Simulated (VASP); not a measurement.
# ZnPt (Cmmm) in VASP: notebook

Runs on ZnPt. Level: PBEsol. Tasks: single point.

Program: VASP 6.6.1. These are calculated values, not measurements. Logs are shortened: lines on timing, memory, paths and dates and some standing lists are left out, and cuts for length are marked.

### 1 The cell of the first run

The structure is orthorhombic, space group Cmmm (No. 65). Conventional cell: a = 4.030 Å, b = 4.071 Å, c = 3.510 Å, α = 90.00°, β = 90.00°, γ = 90.00°. Within 3.6 Å of Zn (site symmetry mmm) lie 8 Pt at 2.67 to 2.69 Å and 6 Zn at 2.86 to 3.51 Å. Within 3.6 Å of Pt (site symmetry mmm) lie 8 Zn at 2.67 to 2.69 Å and 6 Pt at 2.86 to 3.51 Å.

### 2 Single point, PBEsol (strain -0.0100 x Voigt [0, 0, 0, 0, 0, 1])

INCAR reads:

```
SYSTEM = ZnPt
ALGO = Fast ; EDIFF = 1E-6
ENCUT = 520 ; GGA = PS
ISIF = 2 ; ISMEAR = 0
LASPH = .True. ; LCHARG = .True.
LELF = .True. ; LREAL = .False.
LVHAR = .True. ; LWAVE = .False.
NBANDS = 18 ; NELM = 60
PREC = Accurate ; SIGMA = 0.15
```

KPOINTS reads:

```
k-points
0
Gamma
  16 16 14
  0 0 0
```

POSCAR reads:

```
ZnPt
1.0
    2.8640000000     -0.0143200000      0.0000000000
   -0.0143200000      2.8640000000      0.0000000000
    0.0000000000      0.0000000000      3.5100000000
Zn Pt
1 1
Direct
    0.5000000000      0.5000000000      0.5000000000
    0.0000000000      0.0000000000      0.0000000000
```

Potentials or basis: VASP PAW PBE potentials, release 64 (Zn, Pt).

Run with:

```bash
> cat potpaw_PBE.64/Zn/POTCAR potpaw_PBE.64/Pt/POTCAR > POTCAR
> mpirun -np 1 vasp_std > vasp.out
```

OUTCAR:

```text
SYSTEM = ZnPt
   EDIFF = 1E-6
   ENCUT = 520
   GGA = PS
   ISIF = 2
   ISMEAR = 0
   LASPH = .True.
   LREAL = .False.
   NELM = 60
   PREC = Accurate

 ion  position               nearest neighbor table
   1  0.500  0.500  0.500-   2 2.67   2 2.67   2 2.67   2 2.67   2 2.69   2 2.69   2 2.69   2 2.69

   2  0.000  0.000  0.000-   1 2.67   1 2.67   1 2.67   1 2.67   1 2.69   1 2.69   1 2.69   1 2.69

  LATTYP: Found a base centered orthorhombic cell.
 ALAT       =     4.0300561044
 B/A-ratio  =     1.0100502513
 C/A-ratio  =     0.8709556168

  Lattice vectors:

 A1 = (   2.8640000000,  -0.0143200000,   0.0000000000)
 A2 = (  -0.0143200000,   2.8640000000,   0.0000000000)
 A3 = (   0.0000000000,   0.0000000000,   3.5100000000)

Analysis of symmetry for initial positions (statically):
=====================================================================
 Subroutine PRICEL returns:
 Original cell was already a primitive cell.

 Routine SETGRP: Setting up the symmetry group for a
 base centered orthorhombic supercell.

 Subroutine GETGRP returns: Found  8 space group operations
 (whereof  8 operations were pure point group operations)
 out of a pool of  8 trial point group operations.

The static configuration has the point symmetry D_2h.

Analysis of symmetry for dynamics (positions and initial velocities):
=====================================================================
 Subroutine PRICEL returns:
 Original cell was already a primitive cell.

 Routine SETGRP: Setting up the symmetry group for a
 base centered orthorhombic supercell.

 Subroutine GETGRP returns: Found  8 space group operations
 (whereof  8 operations were pure point group operations)
 out of a pool of  8 trial point group operations.

The dynamic configuration has the point symmetry D_2h.

 Subroutine INISYM returns: Found  8 space group operations
 (whereof  8 operations are pure point group operations),
 and found     1 'primitive' translations

----------------------------------------------------------------------------------------

                                     Primitive cell

  volume of cell :      28.7900

  direct lattice vectors                    reciprocal lattice vectors
     2.864000000 -0.014320000  0.000000000     0.349170740  0.001745854  0.000000000
    -0.014320000  2.864000000  0.000000000     0.001745854  0.349170740  0.000000000
     0.000000000  0.000000000  3.510000000     0.000000000  0.000000000  0.284900285

  length of vectors
     2.864035800  2.864035800  3.510000000     0.349175105  0.349175105  0.284900285

  position of ions in fractional coordinates (direct lattice)
     0.500000000  0.500000000  0.500000000
     0.000000000  0.000000000  0.000000000

  ion indices of the primitive-cell ions
   primitive index   ion index
                 1           1
                 2           2

----------------------------------------------------------------------------------------

 KPOINTS: k-points

Automatic generation of k-mesh.
 Grid dimensions read from file:
 generate k-points for:   16   16   14

 Generating k-lattice:

  Cartesian coordinates                     Fractional coordinates (reciprocal lattice)
     0.021823171  0.000109116  0.000000000     0.062500000  0.000000000  0.000000000
     0.000109116  0.021823171  0.000000000     0.000000000  0.062500000  0.000000000
     0.000000000  0.000000000  0.020350020     0.000000000  0.000000000  0.071428571

  Length of vectors
     0.021823444  0.021823444  0.020350020

  Shift w.r.t. Gamma in fractional coordinates (k-lattice)
     0.000000000  0.000000000  0.000000000

 Subroutine IBZKPT returns following result:
 ===========================================

 Found    584 irreducible k-points:

 Following reciprocal coordinates:
            Coordinates               Weight
  0.000000  0.000000  0.000000      1.000000
  0.062500  0.000000  0.000000      4.000000
  0.125000  0.000000  0.000000      4.000000
  0.187500  0.000000  0.000000      4.000000
  0.250000  0.000000  0.000000      4.000000
  0.312500  0.000000  0.000000      4.000000
[... 16 lines left out ...]
 -0.125000  0.062500  0.000000      4.000000
 -0.062500  0.062500  0.000000      2.000000
 [... further k-points ...]
   k-points           NKPTS =    584   k-points in BZ     NKDIM =    584   number of bands    NBANDS=     18
   number of dos      NEDOS =    301   number of ions     NIONS =      2
   total plane-waves  NPLWV =  16128
   dimension x,y,z NGX =    24 NGY =   24 NGZ =   28
   dimension x,y,z NGXF=    48 NGYF=   48 NGZF=   56
   ions per type =               1   1
   NGX,Y,Z   is equivalent  to a cutoff of  13.93, 13.93, 13.26 a.u.
   NGXF,Y,Z  is equivalent  to a cutoff of  27.86, 27.86, 26.52 a.u.
 SYSTEM =  ZnPt
   PREC   = accura    normal or accurate (medium, high low for compatibility)
   ISTART =      0    job   : 0-new  1-cont  2-samecut
   ICHARG =      2    charge: 1-file 2-atom 10-const
   ISPIN  =      1    spin polarized calculation?
   LNONCOLLINEAR =      F non collinear calculations
   LSORBIT =      F    spin-orbit coupling
   LASPH  =      T    aspherical Exc in radial PAW
   ENCUT  =  520.0 eV  38.22 Ry    6.18 a.u.   5.33  5.33  6.53*2*pi/ulx,y,z
   NELM   =     60;   NELMIN=  2; NELMDL= -5     # of ELM steps
   EDIFF  = 0.1E-05   stopping-criterion for ELM
   LREAL  =      F    real-space projection
   EDIFFG = 0.1E-04   stopping-criterion for IOM
   NSW    =      0    number of steps for IOM
   IBRION =     -1    ionic relax: 0-MD 1-quasi-New 2-CG
   NFREE  =      0    steps in history (QN), initial steepest desc. (CG)
   ISIF   =      2    stress and relaxation
   ISYM   =      2    0-nonsym 1-usesym 2-fastsym
   POTIM  = 0.5000    time-step for ionic-motion
   TEBEG  =    0.0;   TEEND  =   0.0 temperature during run
   PSTRESS=    0.0 pullay stress
   NELECT =      22.0000    total number of electrons
   NUPDOWN=      -1.0000    fix difference up-down
   EMIN   =  10.00;   EMAX   =-10.00  energy-range for DOS
   EFERMI =   0.00;   METHOD = LEGACY
   ISMEAR =     0;   SIGMA  =   0.15  broadening in eV -4-tet -1-fermi 0-gaus
   EFERMI_NEDOS =   21; number of points for ismear=-14 and -15
   IALGO  =     68    algorithm
   IMIX   =      4    mixing-type and parameters
     AMIX     =   0.40;   BMIX     =  1.00
     AMIX_MAG =   1.60;   BMIX_MAG =  1.00
  volume/ion in A,a.u.               =      14.40        97.14
  Fermi-wavevector in a.u.,A,eV,Ry     =   1.496701  2.828354 30.478588  2.240113
  Thomas-Fermi vector in A             =   2.608683
   LORBIT       =      0    0 simple, 1 ext, 2 COOP (PROOUT), +10 PAW based schemes
   GGA     = PS    functional components
   LHFCALC =     F    Hartree Fock is set to
   AEXX    =    0.0000 exact exchange contribution
   IVDW    =     0    specifies the selected vdW correction
   LEPSILON=     F    determine dielectric tensor
   LRPA    =     F    only Hartree local field effects (RPA)
 non-spin polarized calculation
 RMM-DIIS sequential band-by-band and
 Gauss-broadening in eV      SIGMA  =   0.15
  energy-cutoff  :      520.00
  volume of cell :       28.79
 maximum number of plane-waves:       793
 NGX is ok and might be reduce to    24
   NGX = 11   NGY = 11   NGZ = 13

 number of electron      22.0000008 magnetization

 Free energy of the ion-electron system (eV)
  ---------------------------------------------------
  ext. energy  EPLUGINS =         0.00000000
  ---------------------------------------------------
  free energy    TOTEN  =        -9.66506820 eV

  energy without entropy =       -9.66044081  energy(sigma->0) =       -9.66275450

 E-fermi :   7.1945     XC(G=0): -12.9713

 val. band max:        7.1753639884   @ k =   0.5000   0.4375   0.5000
 cond. band min:       7.2092851419   @ k =   0.5000   0.5000   0.0714
 fundamental gap:      0.0339211534
 Fermi energy:         7.1944853322

 k-point     1 :       0.0000    0.0000    0.0000
  band No.  band energies     occupation
      1      -3.1933      2.00000
      2      -0.4743      2.00000
      3      -0.4219      2.00000
      4       0.3150      2.00000
      5       0.3442      2.00000
      6       0.5587      2.00000
[... 10 lines left out ...]
     17      22.7349      0.00000
     18      24.6414      0.00000

 k-point     2 :       0.0625    0.0000    0.0000
  band No.  band energies     occupation
      1      -3.1070      2.00000
      2      -0.4489      2.00000
      3      -0.3994      2.00000
      4       0.3130      2.00000
      5       0.3452      2.00000
      6       0.5509      2.00000
[... 10 lines left out ...]
     17      23.2668      0.00000
     18      24.6927      0.00000

 k-point     3 :       0.1250    0.0000    0.0000
  band No.  band energies     occupation
      1      -2.8520      2.00000
      2      -0.3881      2.00000
      3      -0.3246      2.00000
      4       0.2963      2.00000
      5       0.3593      2.00000
      6       0.5289      2.00000
[... 10 lines left out ...]
     17      24.7433      0.00000
     18      24.8975      0.00000

 k-point     4 :       0.1875    0.0000    0.0000
  band No.  band energies     occupation
      1      -2.4402      2.00000
      2      -0.3104      2.00000
      3      -0.2006      2.00000
      4       0.2654      2.00000
      5       0.3874      2.00000
      6       0.4963      2.00000
[... 375 lines left out ...]
      4       0.2388      2.00000
      5       0.3955      2.00000
      6       0.4869      2.00000
[... 10 lines left out ...]
     17      24.5336      0.00000
     18      26.6288      0.00000

 k-point    23 :      -0.1250    0.0625    0.0000
  band No.  band energies     occupation
      1      -2.7712      2.00000
      2      -0.3616      2.00000
      3      -0.3084      2.00000
      4       0.2698      2.00000
      5       0.3758      2.00000
      6       0.5194      2.00000
[... 10 lines left out ...]
     17      24.7632      0.00000
     18      24.8500      0.00000

 k-point    24 :      -0.0625    0.0625    0.0000
  band No.  band energies     occupation
      1      -3.0230      2.00000
      2      -0.4236      2.00000
      3      -0.3786      2.00000
      4       0.2940      2.00000
      5       0.3601      2.00000
      6       0.5423      2.00000
[... 10 lines left out ...]
     17      23.3158      0.00000
     18      24.7605      0.00000

 [... further k-points ...]

------------------------ aborting loop because EDIFF is reached ----------------------------------------

  FORCE on cell =-STRESS in cart. coord.  units (eV):
  Direction    XX          YY          ZZ          XY          YZ          ZX
  --------------------------------------------------------------------------------------
  -------------------------------------------------------------------------------------
  Total       -0.9686612     -0.9686612     -0.9272035      0.1007066      0.0000000      0.0000000
  in kB      -53.9063860    -53.9063860    -51.5992468      5.6043607      0.0000000      0.0000000
  external PRESSURE =     -53.1373396 kB  Pullay stress =       0.0000000 kB

 VOLUME and BASIS-vectors are now :
 -----------------------------------------------------------------------------
  energy-cutoff  :      520.00
  volume of cell :       28.79
      direct lattice vectors                 reciprocal lattice vectors
     2.864000000 -0.014320000  0.000000000     0.349170740  0.001745854  0.000000000
    -0.014320000  2.864000000  0.000000000     0.001745854  0.349170740  0.000000000
     0.000000000  0.000000000  3.510000000     0.000000000  0.000000000  0.284900285

 POSITION                                       TOTAL-FORCE (eV/Angst)
 -----------------------------------------------------------------------------------
      1.42484      1.42484      1.75500         0.000000      0.000000      0.000000
      0.00000      0.00000      0.00000        -0.000000      0.000000      0.000000
 -----------------------------------------------------------------------------------
    total drift:                                0.000000      0.000000     -0.000000

  FREE ENERGIE OF THE ION-ELECTRON SYSTEM (eV)
  ---------------------------------------------------
  free  energy   TOTEN  =        -9.6650681984 eV

  energy  without entropy=       -9.6604408069  energy(sigma->0) =       -9.66275450
```

Wall time 5.1 min (1 thread of Oxide Virtual Turin-like, shared host); peak memory 0.38 GiB.

Results:

```yaml
Free_energy: -9.6651 eV
Pressure: -5.3 GPa
Band_gap_on_the_k_mesh: zero (bands 11 and 12 overlap by 4.70 eV)
```

Caveat: the cell differs from its parent crystal (strain -0.0100 x Voigt [0, 0, 0, 0, 0, 1]); the cell stands under tension; the PAW data sets were made with another functional, which shifts forces and pressure a little; spin-orbit coupling is left out, which moves the levels of the heavy elements.

### 3 Single point, PBEsol (strain +0.0050 x Voigt [0, 0, 0, 0, 0, 1])

INCAR reads:

```
SYSTEM = ZnPt
PREC = Accurate
ENCUT = 520
EDIFF = 1E-6
ISMEAR = 0
SIGMA = 0.15
LREAL = .False.
LASPH = .True.
NELM = 80
ALGO = Fast
ISIF = 2
LWAVE = .False.
LCHARG = .False.
GGA = PS
NBANDS = 18
```

KPOINTS reads:

```
regular mesh
0
Gamma
  16 16 14
  0 0 0
```

POSCAR reads:

```
ZnPt
1.0
    2.8640000000      0.0071600000      0.0000000000
    0.0071600000      2.8640000000      0.0000000000
    0.0000000000      0.0000000000      3.5100000000
Zn Pt
1 1
Direct
    0.5000000000      0.5000000000      0.5000000000
    0.0000000000      0.0000000000      0.0000000000
```

Potentials or basis: VASP PAW PBE potentials, release 64 (Zn, Pt).

Run with:

```bash
> cat potpaw_PBE.64/Zn/POTCAR potpaw_PBE.64/Pt/POTCAR > POTCAR
> mpirun -np 1 vasp_std > vasp.out
```

It took 5 min on 1 thread of Oxide Virtual Turin-like, shared host; peak memory 0.37 GiB.

It converged, with:

* Free energy: -9.6654 eV
* Pressure: -5.3 GPa
* Band gap on the k mesh: zero (bands 11 and 12 overlap by 4.70 eV)

Stress tensor (GPa, compression positive):
```
-5.40 -0.28  0.00
-0.28 -5.40  0.00
 0.00  0.00 -5.18
```

Levels at points of the mesh, in eV from the Fermi level:
```csv
k point,band 9,band 10,band 11,band 12,band 13,band 14
"(0.00, 0.00, 0.00)",-1.48,-1.48,-0.91,2.44,8.37,8.38
"(0.50, 0.00, 0.00)",-4.13,-2.61,-1.58,1.17,9.11,9.72
"(0.50, 0.50, 0.00)",-2.52,-0.44,-0.36,0.19,5.05,5.58
"(0.00, 0.00, 0.50)",-2.39,-2.37,-1.88,-0.98,12.38,13.69
"(0.50, 0.00, 0.50)",-1.87,-1.55,-1.31,-1.18,3.07,4.20
"(0.50, 0.50, 0.50)",-1.26,0.21,2.73,5.08,5.16,5.51
```

Caveat: the cell differs from its parent crystal (strain +0.0050 x Voigt [0, 0, 0, 0, 0, 1]); the cell stands under tension; the PAW data sets were made with another functional, which shifts forces and pressure a little; spin-orbit coupling is left out, which moves the levels of the heavy elements.

### 4 Single point, PBEsol (strain +0.0175 x Voigt [0, 0, 0, 0, 0, 1])

INCAR reads:

```
ALGO = Fast ; EDIFF = 1E-6
ENCUT = 520 ; GGA = PS
ISIF = 2 ; ISMEAR = 0
LASPH = T ; LCHARG = T
LELF = T ; LREAL = F
LVHAR = T ; LWAVE = F
NBANDS = 18 ; NELM = 80
PREC = Accurate ; SIGMA = 0.15
```

KPOINTS reads:

```
k-points
0
Gamma
  16 16 14
```

POSCAR reads:

```
ZnPt
1.0
    2.8640000000      0.0250600000      0.0000000000
    0.0250600000      2.8640000000      0.0000000000
    0.0000000000      0.0000000000      3.5100000000
Zn Pt
1 1
Direct
    0.5000000000      0.5000000000      0.5000000000
    0.0000000000      0.0000000000      0.0000000000
```

Run with:

```bash
> cat potpaw_PBE.64/Zn/POTCAR potpaw_PBE.64/Pt/POTCAR > POTCAR
> mpirun -np 1 vasp_std > vasp.out
```

Run time: 7 min. Hardware: 1 thread of Oxide Virtual Turin-like, shared host; peak memory 0.38 GiB.

It converged, with:

| Item | Value |
| --- | --- |
| Free energy | -9.6641 eV |
| Pressure | -5.3 GPa |
| Band gap on the k mesh | zero (bands 11 and 12 overlap by 4.69 eV) |

Stress tensor (GPa, compression positive):
```
-5.38 -0.99  0.00
-0.99 -5.38  0.00
 0.00  0.00 -5.11
```

Levels at points of the mesh, in eV from the Fermi level:
```tsv
k point	band 7	band 8	band 9	band 10	band 11	band 12	band 13	band 14	band 15	band 16
(0.00, 0.00, 0.00)	-4.56	-3.94	-1.48	-1.48	-0.91	2.44	8.36	8.40	8.87	15.15
(0.50, 0.00, 0.00)	-4.23	-4.23	-4.13	-2.60	-1.58	1.17	9.11	9.72	11.42	12.40
(0.50, 0.50, 0.00)	-2.57	-2.56	-2.50	-0.53	-0.25	0.19	5.00	5.63	9.09	11.71
(0.00, 0.00, 0.50)	-5.89	-4.89	-2.42	-2.34	-1.88	-0.98	12.38	13.66	13.76	14.00
(0.50, 0.00, 0.50)	-4.17	-2.05	-1.87	-1.55	-1.31	-1.18	3.07	4.21	13.51	15.29
(0.50, 0.50, 0.50)	-5.09	-5.03	-1.26	0.20	2.72	4.96	5.28	5.52	6.89	6.97
```

Caveat: the cell differs from its parent crystal (strain +0.0175 x Voigt [0, 0, 0, 0, 0, 1]); the cell stands under tension; the PAW data sets were made with another functional, which shifts forces and pressure a little; spin-orbit coupling is left out, which moves the levels of the heavy elements.

(Part 1 of 2 ends here.)

The gap in the log of VASP goes by the Fermi energy; the results here count the filled bands.